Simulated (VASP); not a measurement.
# MnV3 (Fm-3m) in VASP: a series of runs

Runs on MnV3. Level: PBEsol. Tasks: single point, relaxation of cell and atoms.

All numbers are computed with VASP 6.6.1; they aren't measurements. Logs are shortened: lines on timing, memory, paths and dates and some standing lists are left out, and cuts for length are marked.

## Step 1: The cell of the first run

It takes space group Fm-3m (No. 225, cubic). Conventional cell: a = 5.780 Å, b = 5.780 Å, c = 5.780 Å, α = 90.00°, β = 90.00°, γ = 90.00°. Within 3.3 Å of Mn (site symmetry m-3m) lie 14 V at 2.50 to 2.89 Å. V (site symmetry -43m) has 10 V at 2.50 to 2.89 Å and 4 Mn at 2.50 Å within 3.3 Å. Within 3.3 Å of V (site symmetry m-3m) lie 8 V at 2.50 Å and 6 Mn at 2.89 Å.

## Step 2: Single point, PBEsol

The input, INCAR:

```
  PREC = Accurate
  ENCUT = 520
  EDIFF = 1E-6
  ISMEAR = 0
  SIGMA = 0.1
  LREAL = F
  LASPH = T
  NELM = 80
  ALGO = Fast
  ISIF = 2
  LWAVE = F
  LCHARG = F
  GGA = PS
  NBANDS = 34
```

The input, KPOINTS:

```
Automatic mesh
0
Gamma
  12 12 12
```

The input, POSCAR:

```
MnV3
1.0
    0.0000000000      2.8898694699      2.8898694699
    2.8898694699      0.0000000000      2.8898694699
    2.8898694699      2.8898694699      0.0000000000
Mn V
1 3
Direct
    0.5000000000      0.5000000000      0.5000000000
    0.7500000000      0.7500000000      0.7500000000
    0.2500000000      0.2500000000      0.2500000000
    0.0000000000      0.0000000000      0.0000000000
```

Potentials or basis: VASP PAW PBE potentials, release 64 (Mn_pv, V_sv).

Started as:

```sh
$ cat potpaw_PBE.64/Mn_pv/POTCAR potpaw_PBE.64/V_sv/POTCAR > POTCAR
$ mpirun -np 1 vasp_std > vasp.out
```

OUTCAR:

```text
PREC = Accurate
   ENCUT = 520
   EDIFF = 1E-6
   ISMEAR = 0
   LREAL = F
   LASPH = T
   NELM = 80
   ISIF = 2
   GGA = PS

 ion  position               nearest neighbor table
   1  0.500  0.500  0.500-   3 2.50   3 2.50   3 2.50   2 2.50   3 2.50   2 2.50   2 2.50   2 2.50
                             4 2.89   4 2.89   4 2.89   4 2.89   4 2.89   4 2.89
   2  0.750  0.750  0.750-   1 2.50   1 2.50   1 2.50   1 2.50   4 2.50   4 2.50   4 2.50   4 2.50
                             3 2.89   3 2.89   3 2.89   3 2.89   3 2.89   3 2.89
   3  0.250  0.250  0.250-   4 2.50   4 2.50   4 2.50   1 2.50   4 2.50   1 2.50   1 2.50   1 2.50
                             2 2.89   2 2.89   2 2.89   2 2.89   2 2.89   2 2.89
   4  0.000  0.000  0.000-   2 2.50   2 2.50   2 2.50   2 2.50   3 2.50   3 2.50   3 2.50   3 2.50
                             1 2.89   1 2.89   1 2.89   1 2.89   1 2.89   1 2.89

  LATTYP: Found a face centered cubic cell.
 ALAT       =     5.7797389398

  Lattice vectors:

 A1 = (   0.0000000000,   2.8898694699,   2.8898694699)
 A2 = (   2.8898694699,   0.0000000000,   2.8898694699)
 A3 = (   2.8898694699,   2.8898694699,   0.0000000000)

Analysis of symmetry for initial positions (statically):
=====================================================================
 Subroutine PRICEL returns:
 Original cell was already a primitive cell.

 Routine SETGRP: Setting up the symmetry group for a
 face centered cubic supercell.

 Subroutine GETGRP returns: Found 48 space group operations
 (whereof 48 operations were pure point group operations)
 out of a pool of 48 trial point group operations.

The static configuration has the point symmetry O_h .

Analysis of symmetry for dynamics (positions and initial velocities):
=====================================================================
 Subroutine PRICEL returns:
 Original cell was already a primitive cell.

 Routine SETGRP: Setting up the symmetry group for a
 face centered cubic supercell.

 Subroutine GETGRP returns: Found 48 space group operations
 (whereof 48 operations were pure point group operations)
 out of a pool of 48 trial point group operations.

The dynamic configuration has the point symmetry O_h .

 Subroutine INISYM returns: Found 48 space group operations
 (whereof 48 operations are pure point group operations),
 and found     1 'primitive' translations

----------------------------------------------------------------------------------------

[... 92 lines left out ...]
   LSORBIT =      F    spin-orbit coupling
   LASPH  =      T    aspherical Exc in radial PAW
   ENCUT  =  520.0 eV  38.22 Ry    6.18 a.u.   7.60  7.60  7.60*2*pi/ulx,y,z
   NELM   =     80;   NELMIN=  2; NELMDL= -5     # of ELM steps
   EDIFF  = 0.1E-05   stopping-criterion for ELM
   LREAL  =      F    real-space projection
   EDIFFG = 0.1E-04   stopping-criterion for IOM
   NSW    =      0    number of steps for IOM
   IBRION =     -1    ionic relax: 0-MD 1-quasi-New 2-CG
   NFREE  =      0    steps in history (QN), initial steepest desc. (CG)
   ISIF   =      2    stress and relaxation
   ISYM   =      2    0-nonsym 1-usesym 2-fastsym
   POTIM  = 0.5000    time-step for ionic-motion
   TEBEG  =    0.0;   TEEND  =   0.0 temperature during run
   PSTRESS=    0.0 pullay stress
   NELECT =      52.0000    total number of electrons
   NUPDOWN=      -1.0000    fix difference up-down
   EMIN   =  10.00;   EMAX   =-10.00  energy-range for DOS
   EFERMI =   0.00;   METHOD = LEGACY
   ISMEAR =     0;   SIGMA  =   0.10  broadening in eV -4-tet -1-fermi 0-gaus
   EFERMI_NEDOS =   21; number of points for ismear=-14 and -15
   IALGO  =     68    algorithm
   IMIX   =      4    mixing-type and parameters
     AMIX     =   0.40;   BMIX     =  1.00
     AMIX_MAG =   1.60;   BMIX_MAG =  1.00
  volume/ion in A,a.u.               =      12.07        81.43
  Fermi-wavevector in a.u.,A,eV,Ry     =   1.678241  3.171416 38.320722  2.816494
  Thomas-Fermi vector in A             =   2.762365
   LORBIT       =      0    0 simple, 1 ext, 2 COOP (PROOUT), +10 PAW based schemes
   GGA     = PS    functional components
   LHFCALC =     F    Hartree Fock is set to
   AEXX    =    0.0000 exact exchange contribution
   IVDW    =     0    specifies the selected vdW correction
   LEPSILON=     F    determine dielectric tensor
   LRPA    =     F    only Hartree local field effects (RPA)
 non-spin polarized calculation
 RMM-DIIS sequential band-by-band and
 Gauss-broadening in eV      SIGMA  =   0.10
  energy-cutoff  :      520.00
  volume of cell :       48.27
 maximum number of plane-waves:      1319
   NGX = 15   NGY = 15   NGZ = 15

 number of electron      52.0000000 magnetization

 Free energy of the ion-electron system (eV)
  ---------------------------------------------------
  ext. energy  EPLUGINS =         0.00000000
  ---------------------------------------------------
  free energy    TOTEN  =       -39.29051895 eV

  energy without entropy =      -39.27230757  energy(sigma->0) =      -39.28141326

 E-fermi :  10.4577     XC(G=0): -13.6358

 val. band max:       10.4485924624   @ k =   0.0833   0.0000   0.0000
 cond. band min:      10.4590101365   @ k =   0.2500   0.1667   0.0000
 fundamental gap:      0.0104176741
 Fermi energy:        10.4576791948

 k-point     1 :       0.0000    0.0000    0.0000
  band No.  band energies     occupation
      1     -53.0240      2.00000
      2     -52.8592      2.00000
      3     -52.5652      2.00000
      4     -37.0797      2.00000
      5     -37.0797      2.00000
      6     -37.0797      2.00000
[... 877 lines left out ...]
     33      13.0555      0.00000
     34      13.2858      0.00000

 [... further k-points ...]
[... 5 lines left out ...]
  --------------------------------------------------------------------------------------
  -------------------------------------------------------------------------------------
  Total        0.0706407      0.0706407      0.0706407      0.0000000      0.0000000      0.0000000
  in kB        2.3447739      2.3447739      2.3447739      0.0000000      0.0000000      0.0000000
  external PRESSURE =       2.3447739 kB  Pullay stress =       0.0000000 kB

 VOLUME and BASIS-vectors are now :
 -----------------------------------------------------------------------------
  energy-cutoff  :      520.00
  volume of cell :       48.27
      direct lattice vectors                 reciprocal lattice vectors
     0.000000000  2.889869470  2.889869470    -0.173018195  0.173018195  0.173018195
     2.889869470  0.000000000  2.889869470     0.173018195 -0.173018195  0.173018195
     2.889869470  2.889869470  0.000000000     0.173018195  0.173018195 -0.173018195

 POSITION                                       TOTAL-FORCE (eV/Angst)
 -----------------------------------------------------------------------------------
      2.88987      2.88987      2.88987         0.000000      0.000000     -0.000000
      4.33480      4.33480      4.33480         0.000000      0.000000      0.000000
      1.44493      1.44493      1.44493        -0.000000     -0.000000     -0.000000
      0.00000      0.00000      0.00000         0.000000      0.000000     -0.000000
 -----------------------------------------------------------------------------------
    total drift:                                0.000000     -0.000000     -0.000000

  FREE ENERGIE OF THE ION-ELECTRON SYSTEM (eV)
  ---------------------------------------------------
  free  energy   TOTEN  =       -39.2905189499 eV

  energy  without entropy=      -39.2723075654  energy(sigma->0) =      -39.28141326
```

It took 80 s on 1 thread of Intel Xeon 6975P-C (Granite Rapids), shared host; peak memory 0.23 GiB.

What came out:

* Free energy: -39.2905 eV
* Pressure: 0.2 GPa
* Band gap on the k mesh: zero (bands 26 and 27 overlap by 1.89 eV)

Caveat: the PAW data sets were made with another functional, which shifts forces and pressure a little; the run has no spin polarisation.

## Step 3: Relaxation of cell and atoms, PBEsol

This run uses another cell than the first one, of 12.53 Å³/atom.

The input, INCAR:

```
SYSTEM = MnV3
PREC = Accurate ; ENCUT = 600
EDIFF = 1E-6 ; ISMEAR = 0
SIGMA = 0.1 ; LREAL = .FALSE.
LASPH = .TRUE. ; NELM = 100
ALGO = Fast ; ISIF = 3
LWAVE = .FALSE. ; LCHARG = .FALSE.
GGA = PS ; IBRION = 2
NSW = 70 ; EDIFFG = -0.005
```

The input, KPOINTS:

```
regular mesh
0
G
  12 12 12
  0 0 0
```

The input, POSCAR:

```
MnV3
1.0
    0.0000000000      2.9265494538      2.9265494538
    2.9265494538      0.0000000000      2.9265494538
    2.9265494538      2.9265494538      0.0000000000
Mn V
1 3
Direct
    0.5000000000      0.5000000000      0.5000000000
    0.7500000000      0.7500000000      0.7500000000
    0.2500000000      0.2500000000      0.2500000000
    0.0000000000      0.0000000000      0.0000000000
```

Potentials or basis: VASP PAW PBE potentials, release 64 (Mn_pv, V_sv).

Started as:

```sh
$ cat potpaw_PBE.64/Mn_pv/POTCAR potpaw_PBE.64/V_sv/POTCAR > POTCAR
$ mpirun -np 1 vasp_std > vasp.out
```

It took 4.5 min on 1 thread of Intel Xeon 6975P-C (Granite Rapids), shared host; peak memory 0.29 GiB.

The run converged. Its results:

| Quantity | Value |
| --- | --- |
| Free energy | -39.2922 eV |
| Relaxed volume | 12.07 Å³/atom |
| Relaxed cell | a = 4.087 Å, b = 4.087 Å, c = 4.087 Å, α = 60.00°, β = 60.00°, γ = 60.00° |
| Space group after relaxing (to 0.1 Å) | Fm-3m (No. 225) |
| Energy gained by relaxing | 11.7 meV/atom |
| Ionic steps | 4 |
| Pressure after relaxing | 0.1 GPa |
| Band gap on the k mesh | zero (bands 26 and 27 overlap by 1.89 eV) |

The path:
```
step  energy change (eV)  largest force (eV/Å)  pressure (GPa)  volume (Å³)
   1              0.0000                0.0000           -7.85        50.13
   2              0.0533                0.0000           13.46        45.81
   3             -0.0466                0.0000           -0.16        48.32
   4             -0.0466                0.0000            0.06        48.28
```

Final structure:
```xyz
4
Lattice="0.0000 2.8901 2.8901 2.8901 0.0000 2.8901 2.8901 2.8901 0.0000" Properties=species:S:1:pos:R:3 pbc="T T T"
Mn    2.8902    2.8902    2.8902
V     4.3352    4.3352    4.3352
V     1.4451    1.4451    1.4451
V     5.7803    2.8902    2.8902
```

Levels at points of the mesh, in eV from the Fermi level:
| k point | band 24 | band 25 | band 26 | band 27 | band 28 | band 29 |
| --- | --- | --- | --- | --- | --- | --- |
| (0.00, 0.00, 0.00) | -1.52 | 0.03 | 0.03 | 0.03 | 1.37 | 1.37 |
| (0.50, 0.00, 0.00) | -1.51 | -1.01 | -1.01 | -1.01 | 1.61 | 1.61 |
| (0.50, 0.50, 0.00) | 0.22 | 0.22 | 0.72 | 0.72 | 1.00 | 1.61 |

Caveat: the PAW data sets were made with another functional, which shifts forces and pressure a little; the run has no spin polarisation. Spin polarisation is off, so any magnetic state and its effect on volume and gap are missing.
